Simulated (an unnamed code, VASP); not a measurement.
# TaSe2 in two plane-wave programs

One calculation is typed for both programs; each brings its own data sets and cutoff. How far apart do they land?

Main program and level: unnamed code; plane waves, with VASP 6.6.1 beside it; band structure at LDA.

**1. Starting point**

The cell holds 6 atoms: 4 Se and 2 Ta. Cell: a = 3.510 Å, b = 3.510 Å, c = 24.855 Å, α = 90.0°, β = 90.0°, γ = 120.0°. It derives from TaSe2. As first built, before any earlier steps moved the atoms (in the runner's words): kind sheets cut from a layered crystal; sheets 2. Vacuum lies along c.

**2. The unnamed code: band structure, LDA**

The unnamed code runs on its default PAW (the set named soft_2) files.

A single point gives forces, pressure and levels at one fixed geometry, so differences don't come from the geometry; what else differs is listed under the comparison.

Contents of input.yaml:

```yaml
crystal:
  lattice:
    - [3.509847679, 0.0, 0.0]
    - [-1.754923839, 3.039617253, 0.0]
    - [0.0, 0.0, 24.854616961]
  atoms:
    - { symbol: Se, position: [0.333333333, 0.666666667, 0.6851169544] }
    - { symbol: Se, position: [0.666666667, 0.333333333, 0.5559015502] }
    - { symbol: Se, position: [0.333333333, 0.666666667, 0.4440984498] }
    - { symbol: Se, position: [0.666666667, 0.333333333, 0.3148830456] }
    - { symbol: Ta, position: [0.0, 0.0, 0.62040854] }
    - { symbol: Ta, position: [0.0, 0.0, 0.37959146] }
hamiltonian:
  xc: lda
  pseudopotentials: { kind: paw }
kpoints:
  mp_grid: { grid: [9, 9, 1] }
  band_path:
    path:
      - [0.0, 0.0, 0.0]
      - [0.03846, 0.0, 0.0]
      - [0.07692, 0.0, 0.0]
      - [0.15385, 0.0, 0.0]
      - [0.19231, 0.0, 0.0]
      - [0.26923, 0.0, 0.0]
      - [0.30769, 0.0, 0.0]
      - [0.34615, 0.0, 0.0]
      - [0.42308, 0.0, 0.0]
      - [0.46154, 0.0, 0.0]
      - [0.5, 0.0, 0.0]
      - [0.48718, 0.02564, 0.0]
      - [0.47436, 0.05128, 0.0]
      - [0.44872, 0.10256, 0.0]
      - [0.4359, 0.12821, 0.0]
      - [0.41026, 0.17949, 0.0]
      - [0.39744, 0.20513, 0.0]
      - [0.37179, 0.25641, 0.0]
      - [0.35897, 0.28205, 0.0]
      - [0.34615, 0.30769, 0.0]
      - [0.33333, 0.33333, 0.0]
      - [0.30769, 0.30769, 0.0]
      - [0.25641, 0.25641, 0.0]
      - [0.23077, 0.23077, 0.0]
      - [0.20513, 0.20513, 0.0]
      - [0.15385, 0.15385, 0.0]
      - [0.12821, 0.12821, 0.0]
      - [0.07692, 0.07692, 0.0]
      - [0.05128, 0.05128, 0.0]
      - [0.0, 0.0, 0.0]
    npoints: 1
scf:
  occupations: { method: gaussian, width: 0.05 }
  n_extra_bands: 9
efield:
  axis: 3
  dipole_correction: true
  ramp_width: 0.04
output:
  forces: true
  eigenvalues: true
  write_density: true
  write_potential: true
  elf: true
  volumetric_format: npy
```

Command:

```console
$ dft run input.yaml --threads 4 --pin off --max-ram 9216MiB --backend cpu --events-out ev --progress --plain --runs-dir out
```

Numbers of over 12 decimals in the logs are rounded to 6 here.

Log:

```text
scf.n_extra_bands = 9 over 45 filled bands (N_el = 90.0): the run solves 54 bands
Engine: dft, aarch64-unknown-linux-gnu
Pseudopotentials: kind: paw
Pseudopotential: Se, paw, valence charge 16, recommended cutoff 420 eV (normal), Se.paw
Pseudopotential: Ta, paw, valence charge 13, recommended cutoff 420 eV (normal), Ta.paw
Functional definition: SPW92
  exchange = slater_x
  correlation = pw_c
Crystal: 6 atoms, lattice volume = 265.164 Å³
Basis set: ecut = 420 eV, 5165 PW (Γ)
Bands: 54, of which v1, the nominal top of the filled ones, is band 45 counted from 1 (44 counted from 0)
Symmetry: 6 space group operations
k-points: 12 of 81 (time reversal used)
Non-local potential: Se, projectors of the file, l = 0: 2, l = 1: 2, l = 2: 3, l = 3: 1
Non-local potential: Ta, projectors of the file, l = 0: 3, l = 1: 2, l = 2: 2, l = 3: 1
PAW form: soft (Blöchl's): semilocal exchange-correlation on the pseudo side does not see the compensation charge
PAW frozen core: Se, regenerated for the run's functional, and the local potential with it (the file was generated under x = pbe(κ = 0.804, μ = 0.219515), c = pbe(β = 0.066725))
PAW frozen core: Ta, regenerated for the run's functional, and the local potential with it (the file was generated under x = pbe(κ = 0.804, μ = 0.219515), c = pbe(β = 0.066725))
PAW one-centre angular grid: Se, 590 points (default); XC on 64 Gauss nodes
PAW one-centre angular grid: Ta, 590 points (default); XC on 64 Gauss nodes
Initial density: superposition of atomic densities (neutral atoms: chi_scale 0, normalization atom), corrected by the library's trained network
Initial wavefunctions: pseudopotential atomic-orbital guess
Functional: x = slater, c = lda
SCF iter   1: F=—  HF=-40902.862875 eV  |F-HF|=—  |Δ(HF+E_count)|=         —  Δρ=3.30e-3  dr2=3.19e-2  ethr=1.77e-3  p=0.000 e·Å  D=6.32e-14 V/Å  ΔV_dip=-0.00 eV  dr2_dipole=2.00e-6  V_vac-E_F(+/−)=5.32/5.32 eV  ⟨swp⟩=7.9  Hψ=2487  notcnv=0  defer=3
efield: sawtooth ramp at fractional position 0.9800 (placed from the atoms, in the widest stretch of the axis that holds none; the zero of the levels goes with the place), width 0.0400; the density the first Hamiltonian is built on has a dipole p = 0.000 e·Å; the dipole correction subtracts the counter field D = 6.32e-14 V/Å, which shifts the + side's vacuum level by -0.00 eV against the − side's; the planar-averaged density in the ramp window peaks in size at 2.8e-5 e/Å³
preconditioner: auto → LDOS  [metal: Δε(μ)=0.009 eV  Ē_g=8.244 eV  σ=0.050 eV  W_gap=0.10  n_scr=60 (ndim 8)  ℏωp=13.3 eV  f_vac=0.508  D(μ)=6.11/eV (n_scr^D=16)  β→1.0]
SCF iter   2: F=—  HF=-40902.857094 eV  |F-HF|=—  |Δ(HF+E_count)|=   5.78e-3  Δρ=8.96e-4  dr2=3.30e-3  ethr=3.54e-5  p=-0.000 e·Å  D=-3.74e-5 V/Å  ΔV_dip=0.00 eV  dr2_dipole=5.04e-7  V_vac-E_F(+/−)=5.07/5.07 eV  ⟨swp⟩=3.0  Hψ=1468  notcnv=0  defer=36
SCF iter   3: F=—  HF=-40902.856771 eV  |F-HF|=—  |Δ(HF+E_count)|=   3.22e-4  Δρ=4.82e-4  dr2=1.50e-3  ethr=3.67e-6  p=-0.000 e·Å  D=-1.08e-5 V/Å  ΔV_dip=0.00 eV  dr2_dipole=1.50e-7  V_vac-E_F(+/−)=5.04/5.04 eV  ⟨swp⟩=2.0  Hψ=1130  notcnv=0  defer=36
SCF iter   4: F=—  HF=-40902.856305 eV  |F-HF|=—  |Δ(HF+E_count)|=   4.67e-4  Δρ=1.60e-4  dr2=5.27e-5  ethr=1.67e-6  p=-0.000 e·Å  D=-7.36e-6 V/Å  ΔV_dip=0.00 eV  dr2_dipole=6.95e-10  V_vac-E_F(+/−)=5.02/5.02 eV  ⟨swp⟩=2.0  Hψ=1121  notcnv=0  defer=36
SCF iter   5: F=—  HF=-40902.856342 eV  |F-HF|=—  |Δ(HF+E_count)|=   3.75e-5  Δρ=4.11e-5  dr2=4.45e-6  ethr=5.86e-8  p=-0.000 e·Å  D=-2.32e-6 V/Å  ΔV_dip=0.00 eV  dr2_dipole=5.23e-9  V_vac-E_F(+/−)=5.02/5.02 eV  ⟨swp⟩=2.2  Hψ=1127  notcnv=0  defer=36
SCF iter   6: F=—  HF=-40902.856343 eV  |F-HF|=—  |Δ(HF+E_count)|=   1.27e-6  Δρ=1.13e-5  dr2=5.13e-7  ethr=4.94e-9  p=-0.000 e·Å  D=-1.04e-6 V/Å  ΔV_dip=0.00 eV  dr2_dipole=7.45e-10  V_vac-E_F(+/−)=5.02/5.02 eV  ⟨swp⟩=3.8  Hψ=1266  notcnv=0  defer=36
SCF iter   7: F=-40902.856343 eV  HF=-40902.856343 eV  |F-HF|=1.48e-8  |Δ(HF+E_count)|=   5.17e-8  Δρ=2.49e-6  dr2=1.81e-8  ethr=1.11e-10  p=-0.000 e·Å  D=-4.58e-7 V/Å  ΔV_dip=0.00 eV  dr2_dipole=2.14e-10  V_vac-E_F(+/−)=5.02/5.02 eV  ⟨swp⟩=17.2  Hψ=5913  notcnv=0
SCF 1 converged in 7 iterations: F = -40902.856343 eV  dr2 = 1.81e-8
  greatest PAW one-centre occupation: 1.000 electrons in one spin orbital (limit 2), on the Ta atom at site 5 (counted from 0), in its partial waves of l = 0
NSCF: frozen V_eff on 30 k-points
efield: sawtooth ramp at fractional position 0.9800 (kept from the solve that this one continues, or follows in the run), width 0.0400; the density the first Hamiltonian is built on has a dipole p = -0.000 e·Å; the dipole correction subtracts the counter field D = -4.58e-7 V/Å, which shifts the + side's vacuum level by +0.00 eV against the − side's; the planar-averaged density in the ramp window peaks in size at 2.2e-5 e/Å³
WARN: The output density's exchange-correlation potential varies sharply where the density is thin. Do not read a vacuum level from v_tot or v_xc, or from such a field of the output density. On a cell that repeats whose density bears no net charge and no dipole along the vacuum's axis use v_es (v_loc + v_h of the components); under efield.dipole_correction with no amplitude use v_es + v_field, which holds any externa [...]
SCF converged after 7 iterations
Free energy (F): -40902.856343 eV
Harris-Foulkes:  -40902.856343 eV  (|F-HF|=1.48e-8)
Internal energy: -40902.849102 eV  (E = F + TS)
E sigma→0 (E₀):  -40902.852723 eV
Entropy (-TS):   -0.007241 eV (-1.207 meV/atom)
Fermi energy:    3.179565 eV
Dipole field:    D = -0.000018 V/Å  (p = -0.000026 e·Å, saw-weighted, corrected)
Work function:   Φ+ = 5.0162 eV   Φ− = 5.0157 eV
Levels:          The Fermi level and band energies are counted from a zero that moves with the ramp; work functions are not
--- Per-component energies (eV) ---
  E_band       = -2525.020936
  E_kinetic    = 1210.038692
  E_local      = -93213.594533  (includes V_loc(G=0)·N_el)
  E_nonlocal   = -2316.829349
  E_hartree    = 45990.375835
  E_xc         = -849.214630
  E_vxc        = -803.644260  (∫ρ·V_xc dr)
  E_paw        = -23605.212013  (= ΣΔE_a)
  E_vpaw       = 618.250841  (= ΣTr[D̂ρ^β])
  E_aug_tail   = -0.002131  (compensation charges beyond the density's cutoff)
  E_efield     = 0.000000  (sawtooth field / dipole correction)
  E_vefield    = 0.000000  (∫n·V_field dr)
  E_ewald      = 31872.201773
  E_core_change = 9.387255  (= ΣΔE_core)
  E_smearing   = -0.007241  (= −TS)
  E_closure    = -0.000000  (closes the sum)
  Σ components = -40902.856343   (vs F -40902.856343, Δ=0.00e0)
--- Forces (eV/Å), atoms counted from 1 ---
  atom   1  Se     0.00000000    -0.00000000    -0.04030515
  atom   2  Se    -0.00000000     0.00000000     0.03908695
  atom   3  Se     0.00000000    -0.00000000    -0.03907926
  atom   4  Se    -0.00000000     0.00000000     0.04029757
  atom   5  Ta    -0.00000000     0.00000000    -0.00434199
  atom   6  Ta     0.00000000    -0.00000000     0.00434185
  max |Σ_I F_I| component: 2.74e-8 eV/Å
--- Band table (eV; the first three rows and the last of 12) ---
  k-point 0: bands = [... 41 lower, 2.8883, 3.0361, 3.0361, 3.2442, 3.2442, 3.2602, 3.2602, 3.3340, ... 5 higher]
  k-point 1: bands = [... 41 lower, 1.8982, 2.1438, 2.2768, 3.1809, 3.3097, 3.9400, 3.9831, 4.0329, ... 5 higher]
  k-point 2: bands = [... 41 lower, 1.5448, 1.7015, 1.7647, 2.7635, 2.9065, 4.3764, 4.5531, 4.6594, ... 5 higher]
  k-point 11: bands = [... 41 lower, -0.0048, -0.0048, 0.1429, 4.2885, 4.3177, 4.4587, 4.4587, 4.9057, ... 5 higher]
```

Elapsed: 8.5 s, on 4 threads of Arm Neoverse V2, shared host; peak memory 0.8 GiB.

Reading the cycles: dr2 is the Hartree energy of the density residual (eV), the measure of convergence; HF is the Harris–Foulkes estimate of the energy, which meets the free energy F at convergence.

[end of part 1 of 2]

[Lines on the potential files, build, host, timing and source positions are cut from VASP's logs without a mark.]

[Logs are printed without paths, hosts, clocks, repeated set-up lines and the standing remarks that a program may print on its own settings, such as how far it seeks lower states.]

[Hosts, paths, dates, database ids (printed as entryN), source tags and the programs' standing remarks are cut or masked in the printed files.]
